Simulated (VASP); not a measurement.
# Li3Mg (Pmm2) in VASP: a series of runs

Aim: see how the results for Li3Mg move with the level of theory and the settings. Levels: BLYP+D3(BJ), LDA, PBEsol. Tasks: single point.

Program: VASP 6.6.1. These are calculated values, not measurements. Logs are shortened: lines on timing, memory, paths and dates and some standing lists are left out, and cuts for length are marked.

### 1 The crystal as given

Symmetry: Pmm2, No. 25, orthorhombic system. Conventional cell: a = 2.940 Å, b = 4.717 Å, c = 4.816 Å, α = 90.00°, β = 90.00°, γ = 90.00°. Li (site symmetry mm2) has 10 Li at 2.80 to 2.94 Å and 2 Mg at 3.02 Å as nearest neighbours. Li (site symmetry mm2) is surrounded by 8 Li at 2.80 to 3.00 Å and 4 Mg at 2.83 Å. Li (site symmetry mm2) has 4 Mg at 2.82 to 2.83 Å and 8 Li at 2.83 to 3.00 Å as nearest neighbours. Mg (site symmetry mm2) has 10 Li at 2.82 to 3.02 Å and 2 Mg at 2.94 Å as nearest neighbours.

The cell comes from a database or a generator and needn't be the stable form of this composition.

### 2 Single point, BLYP+D3(BJ)

File INCAR:

```
  PREC = Accurate
  ENCUT = 520
  EDIFF = 1E-6
  ISMEAR = 0
  SIGMA = 0.15
  LREAL = False
  LASPH = True
  NELM = 60
  ALGO = Normal
  ISIF = 2
  LWAVE = False
  LCHARG = False
  GGA = B5
  ALDAX = 1.0
  AGGAX = 1.0
  AGGAC = 1.0
  ALDAC = 0.0
  IVDW = 12
  VDW_S6 = 1.0
  VDW_S8 = 2.6996
  VDW_A1 = 0.4298
  VDW_A2 = 4.2359
  NBANDS = 14
```

File KPOINTS:

```
Automatic mesh
0
Gamma
  8 5 5
```

File POSCAR:

```
Li3Mg
1.0
    2.9395813539      0.0000000000      0.0000000000
    0.0000000000      4.7168932824      0.0000000000
    0.0000000000      0.0000000000      4.8159585079
Li Mg
3 1
Direct
    0.0000000000      0.0000000000      0.9694257897
    0.5000000000      0.0000000000      0.4746613093
    0.5000000000      0.5000000000      0.8605584909
    0.0000000000      0.5000000000      0.3620214102
```

Potentials or basis: VASP PAW PBE potentials, release 64 (Li_sv, Mg).

Run with:

```bash
cat potpaw_PBE.64/Li_sv/POTCAR potpaw_PBE.64/Mg/POTCAR > POTCAR
mpirun -np 1 vasp_std > vasp.out
```

OUTCAR:

```text
PREC = Accurate
   ENCUT = 520
   EDIFF = 1E-6
   ISMEAR = 0
   LREAL = False
   LASPH = True
   NELM = 60
   ISIF = 2
   GGA = B5
   IVDW = 12
 IVDW          = 12

 ion  position               nearest neighbor table
   1  0.000  0.000  0.969-   4 3.02   4 3.02
   2  0.500  0.000  0.475-   4 2.83   4 2.83   4 2.83   4 2.83
   3  0.500  0.500  0.861-   4 2.82   4 2.82   4 2.83   4 2.83
   4  0.000  0.500  0.362-   3 2.82   3 2.82   3 2.83   3 2.83   2 2.83   2 2.83   2 2.83   2 2.83
                             1 3.02   1 3.02

  LATTYP: Found a simple orthorhombic cell.
 ALAT       =     2.9395813539
 B/A-ratio  =     1.6046139618
 C/A-ratio  =     1.6383144156

  Lattice vectors:

 A1 = (   2.9395813539,   0.0000000000,   0.0000000000)
 A2 = (   0.0000000000,   4.7168932824,   0.0000000000)
 A3 = (   0.0000000000,   0.0000000000,   4.8159585079)

Analysis of symmetry for initial positions (statically):
=====================================================================
 Subroutine PRICEL returns:
 Original cell was already a primitive cell.

 Routine SETGRP: Setting up the symmetry group for a
 simple orthorhombic supercell.

 Subroutine GETGRP returns: Found  4 space group operations
 (whereof  4 operations were pure point group operations)
 out of a pool of  8 trial point group operations.

The static configuration has the point symmetry C_2v.

Analysis of symmetry for dynamics (positions and initial velocities):
=====================================================================
 Subroutine PRICEL returns:
 Original cell was already a primitive cell.

 Routine SETGRP: Setting up the symmetry group for a
 simple orthorhombic supercell.

 Subroutine GETGRP returns: Found  4 space group operations
 (whereof  4 operations were pure point group operations)
 out of a pool of  8 trial point group operations.

The dynamic configuration has the point symmetry C_2v.

 Subroutine INISYM returns: Found  4 space group operations
 (whereof  4 operations are pure point group operations),
 and found     1 'primitive' translations

----------------------------------------------------------------------------------------

                                     Primitive cell

  volume of cell :      66.7766

  direct lattice vectors                    reciprocal lattice vectors
     2.939581354  0.000000000  0.000000000     0.340184496  0.000000000  0.000000000
     0.000000000  4.716893282  0.000000000     0.000000000  0.212003948  0.000000000
     0.000000000  0.000000000  4.815958508     0.000000000  0.000000000  0.207642985

  length of vectors
     2.939581354  4.716893282  4.815958508     0.340184496  0.212003948  0.207642985

  position of ions in fractional coordinates (direct lattice)
     0.000000000  0.000000000  0.969425790
     0.500000000  0.000000000  0.474661309
     0.500000000  0.500000000  0.860558491
     0.000000000  0.500000000  0.362021410

  ion indices of the primitive-cell ions
   primitive index   ion index
                 1           1
                 2           2
                 3           3
                 4           4

----------------------------------------------------------------------------------------

 KPOINTS: Automatic mesh

Automatic generation of k-mesh.
 Grid dimensions read from file:
 generate k-points for:    8    5    5

 Generating k-lattice:

  Cartesian coordinates                     Fractional coordinates (reciprocal lattice)
     0.042523062  0.000000000  0.000000000     0.125000000  0.000000000  0.000000000
     0.000000000  0.042400790  0.000000000     0.000000000  0.200000000  0.000000000
     0.000000000  0.000000000  0.041528597     0.000000000  0.000000000  0.200000000

  Length of vectors
     0.042523062  0.042400790  0.041528597

  Shift w.r.t. Gamma in fractional coordinates (k-lattice)
     0.000000000  0.000000000  0.000000000

 Subroutine IBZKPT returns following result:
 ===========================================

 Found     45 irreducible k-points:

 Following reciprocal coordinates:
            Coordinates               Weight
  0.000000  0.000000  0.000000      1.000000
  0.125000  0.000000  0.000000      2.000000
  0.250000  0.000000  0.000000      2.000000
  0.375000  0.000000  0.000000      2.000000
  0.500000  0.000000  0.000000      1.000000
  0.000000  0.200000  0.000000      2.000000
[... 16 lines left out ...]
  0.250000  0.200000  0.200000      8.000000
  0.375000  0.200000  0.200000      8.000000
 [... further k-points ...]
   k-points           NKPTS =     45   k-points in BZ     NKDIM =     45   number of bands    NBANDS=     14
   number of dos      NEDOS =    301   number of ions     NIONS =      4
   total plane-waves  NPLWV =  31104
   dimension x,y,z NGX =    24 NGY =   36 NGZ =   36
   dimension x,y,z NGXF=    48 NGYF=   72 NGZF=   72
   ions per type =               3   1
   NGX,Y,Z   is equivalent  to a cutoff of  13.57, 12.69, 12.43 a.u.
   NGXF,Y,Z  is equivalent  to a cutoff of  27.15, 25.38, 24.85 a.u.
 SYSTEM =  unknown system
   PREC   = accura    normal or accurate (medium, high low for compatibility)
   ISTART =      0    job   : 0-new  1-cont  2-samecut
   ICHARG =      2    charge: 1-file 2-atom 10-const
   ISPIN  =      1    spin polarized calculation?
   LNONCOLLINEAR =      F non collinear calculations
   LSORBIT =      F    spin-orbit coupling
   LASPH  =      T    aspherical Exc in radial PAW
   ENCUT  =  520.0 eV  38.22 Ry    6.18 a.u.   5.47  8.77  8.95*2*pi/ulx,y,z
   NELM   =     60;   NELMIN=  2; NELMDL= -5     # of ELM steps
   EDIFF  = 0.1E-05   stopping-criterion for ELM
   LREAL  =      F    real-space projection
   EDIFFG = 0.1E-04   stopping-criterion for IOM
   NSW    =      0    number of steps for IOM
   IBRION =     -1    ionic relax: 0-MD 1-quasi-New 2-CG
   NFREE  =      0    steps in history (QN), initial steepest desc. (CG)
   ISIF   =      2    stress and relaxation
   ISYM   =      2    0-nonsym 1-usesym 2-fastsym
   POTIM  = 0.5000    time-step for ionic-motion
   TEBEG  =    0.0;   TEEND  =   0.0 temperature during run
   PSTRESS=    0.0 pullay stress
   NELECT =      11.0000    total number of electrons
   NUPDOWN=      -1.0000    fix difference up-down
   EMIN   =  10.00;   EMAX   =-10.00  energy-range for DOS
   EFERMI =   0.00;   METHOD = LEGACY
   ISMEAR =     0;   SIGMA  =   0.15  broadening in eV -4-tet -1-fermi 0-gaus
   EFERMI_NEDOS =   21; number of points for ismear=-14 and -15
   IALGO  =     38    algorithm
   IMIX   =      4    mixing-type and parameters
     AMIX     =   0.40;   BMIX     =  1.00
     AMIX_MAG =   1.60;   BMIX_MAG =  1.00
  volume/ion in A,a.u.               =      16.69       112.66
  Fermi-wavevector in a.u.,A,eV,Ry     =   0.897424  1.695885 10.957720  0.805370
  Thomas-Fermi vector in A             =   2.020006
   LORBIT       =      0    0 simple, 1 ext, 2 COOP (PROOUT), +10 PAW based schemes
   GGA     = B5    functional components
   LHFCALC =     F    Hartree Fock is set to
   AEXX    =    0.0000 exact exchange contribution
   IVDW    =    12    specifies the selected vdW correction
   LEPSILON=     F    determine dielectric tensor
   LRPA    =     F    only Hartree local field effects (RPA)
 non-spin polarized calculation
 Gauss-broadening in eV      SIGMA  =   0.15
  energy-cutoff  :      520.00
  volume of cell :       66.78
 maximum number of plane-waves:      1816
 NGX is ok and might be reduce to    24
   NGX = 11   NGY = 17   NGZ = 17

 number of electron      10.9999974 magnetization

 Free energy of the ion-electron system (eV)
  ---------------------------------------------------
  ext. energy  EPLUGINS =         0.00000000
  ---------------------------------------------------
  free energy    TOTEN  =        -5.47235455 eV

  energy without entropy =       -5.46142811  energy(sigma->0) =       -5.46689133

 E-fermi :   2.4424     XC(G=0):  -7.6603

 val. band max:        2.4393552785   @ k =   0.3750   0.0000   0.2000
 cond. band min:       2.4559861904   @ k =   0.2500   0.2000   0.4000
 fundamental gap:      0.0166309119
 Fermi energy:         2.4423580079

 k-point     1 :       0.0000    0.0000    0.0000
  band No.  band energies     occupation
      1     -44.6171      2.00000
      2     -44.4141      2.00000
      3     -44.3889      2.00000
      4      -2.8134      2.00000
      5       1.7275      2.00000
      6       1.7280      2.00000
      7       3.6168      0.00000
      8       4.8419      0.00000
      9       7.3036      0.00000
     10       8.2463      0.00000
     11       8.6702      0.00000
     12      10.5821      0.00000
     13      10.9881      0.00000
     14      15.5846      0.00000

 k-point     2 :       0.1250    0.0000    0.0000
  band No.  band energies     occupation
      1     -44.6154      2.00000
      2     -44.4129      2.00000
      3     -44.3877      2.00000
      4      -2.5853      2.00000
      5       1.9807      1.99999
      6       1.9862      1.99998
      7       3.7935      0.00000
      8       4.9326      0.00000
      9       7.5537      0.00000
     10       7.8256      0.00000
     11       8.4403      0.00000
     12       8.9253      0.00000
     13      13.1767      0.00000
     14      14.1189      0.00000
[... 343 lines left out ...]
      1     -44.6111      2.00000
      2     -44.4100      2.00000
      3     -44.3848      2.00000
      4      -1.5498      2.00000
      5       1.6679      2.00000
      6       1.9894      1.99998
      7       4.5018      0.00000
      8       5.9539      0.00000
      9       6.6535      0.00000
     10       6.9288      0.00000
     11       8.8269      0.00000
     12      10.0160      0.00000
     13      10.7022      0.00000
     14      12.4695      0.00000

 k-point    24 :       0.3750    0.2000    0.2000
  band No.  band energies     occupation
      1     -44.6074      2.00000
      2     -44.4069      2.00000
      3     -44.3816      2.00000
      4      -0.4233      2.00000
      5       2.5845      0.18027
      6       2.9133      0.00001
      7       3.2486      0.00000
      8       6.1330      0.00000
      9       6.4189      0.00000
     10       6.9349      0.00000
     11       8.2535      0.00000
     12       8.9130      0.00000
     13      10.3150      0.00000
     14      10.5852      0.00000

 [... further k-points ...]

------------------------ aborting loop because EDIFF is reached ----------------------------------------

 Edisp (eV)   -2.20503

 E8    (eV) :    -1.5976

  FORCE on cell =-STRESS in cart. coord.  units (eV):
  Direction    XX          YY          ZZ          XY          YZ          ZX
  --------------------------------------------------------------------------------------
  -------------------------------------------------------------------------------------
  Total      -0.00657    -0.01386    -0.01220     0.00000     0.00000     0.00000
  in kB      -0.15774    -0.33243    -0.29266     0.00000     0.00000     0.00000
  external pressure =       -0.26 kB  Pullay stress =        0.00 kB

 VOLUME and BASIS-vectors are now :
 -----------------------------------------------------------------------------
  energy-cutoff  :      520.00
  volume of cell :       66.78
      direct lattice vectors                 reciprocal lattice vectors
     2.939581354  0.000000000  0.000000000     0.340184496  0.000000000  0.000000000
     0.000000000  4.716893282  0.000000000     0.000000000  0.212003948  0.000000000
     0.000000000  0.000000000  4.815958508     0.000000000  0.000000000  0.207642985

 POSITION                                       TOTAL-FORCE (eV/Angst)
 -----------------------------------------------------------------------------------
      0.00000      0.00000      4.66871         0.000000      0.000000      0.000639
      1.46979      0.00000      2.28595         0.000000      0.000000     -0.001048
      1.46979      2.35845      4.14441         0.000000      0.000000      0.000483
      0.00000      2.35845      1.74348         0.000000      0.000000     -0.000074
 -----------------------------------------------------------------------------------
    total drift:                                0.000000     -0.000000      0.000097

  FREE ENERGIE OF THE ION-ELECTRON SYSTEM (eV)
  ---------------------------------------------------
  free  energy   TOTEN  =        -7.6773819731 eV

  energy  without entropy=       -7.6664555355  energy(sigma->0) =       -7.67191875
```

Run time: 30 s. Hardware: 1 thread of Intel Xeon Platinum 8375C at 2.90GHz (Ice Lake), shared host; peak memory 0.2 GiB.

Results:

* Free energy: -7.6774 eV
* Band gap on the k mesh: none (metal or under the smearing width)
* Dispersion energy per atom: -0.551 eV

Caveat: the cutoff is under 1.25 times the usual one of these potentials, so pressure, stress and relaxed cells hold a basis-set (Pulay) error; the PAW data sets were made with another functional, which shifts forces and pressure a little; pairwise dispersion overbinds metals, which lowers pressure and volume.

### 3 Single point, LDA

This run uses another cell than the first one, of 19.08 Å³/atom, 1.143 times its volume.

File INCAR:

```
PREC     = Accurate       # precision mode
ENCUT    = 520            # plane-wave cutoff, eV
EDIFF    = 1E-7           # SCF threshold, eV
ISMEAR   = 0              # smearing method
SIGMA    = 0.15           # smearing width, eV
LREAL    = F              # projectors in reciprocal space
LASPH    = T              # aspherical terms in the spheres
NELM     = 80             # most SCF steps
ALGO     = Normal         # electronic algorithm
ISIF     = 2              # what is computed and relaxed
LWAVE    = F              # write WAVECAR
LCHARG   = F              # write CHGCAR
NBANDS   = 14             # bands
```

File KPOINTS:

```
regular mesh
0
Gamma
  8 5 5
```

File POSCAR:

```
Li3Mg
1.0
    3.0470600913      0.0000000000      0.0000000000
    0.0000000000      4.9421978186      0.0000000000
    0.0000000000      0.0000000000      5.0673314563
Li Mg
3 1
Direct
    0.0000000000      0.0000000000      0.9783517722
    0.5000000000      0.0000000000      0.4771859694
    0.5000000000      0.5000000000      0.8547311752
    0.0000000000      0.5000000000      0.3563980833
```

Potentials or basis: VASP PAW LDA potentials, release 64 (Li_sv, Mg).

Run with:

```bash
cat potpaw_LDA.64/Li_sv/POTCAR potpaw_LDA.64/Mg/POTCAR > POTCAR
mpirun -np 1 vasp_std > vasp.out
```

It took 27 s on 1 thread of Intel Xeon Platinum 8375C at 2.90GHz (Ice Lake), shared host; peak memory 0.18 GiB.

It converged, with:

| Item | Value |
| --- | --- |
| Free energy | -8.1517 eV |
| Largest force | 0.007 eV/Å |
| Band gap on the k mesh | none (metal or under the smearing width) |

Forces in eV/Å, atoms in the order of the input:
```
Li   0.000  0.000 -0.006
Li   0.000  0.000  0.000
Li   0.000  0.000 -0.001
Mg   0.000  0.000  0.007
```

Levels at points of the mesh, in eV from the Fermi level:
```csv
k point,band 3,band 4,band 5,band 6,band 7,band 8
"(0.00, 0.00, 0.00)",-45.38,-4.93,-0.62,-0.62,0.80,2.01
"(0.50, 0.00, 0.00)",-45.37,-1.82,-1.23,2.70,2.72,3.07
```

Caveat: the cutoff is under 1.25 times the usual one of these potentials, so pressure, stress and relaxed cells hold a basis-set (Pulay) error.

(Part 1 of 2 ends here.)
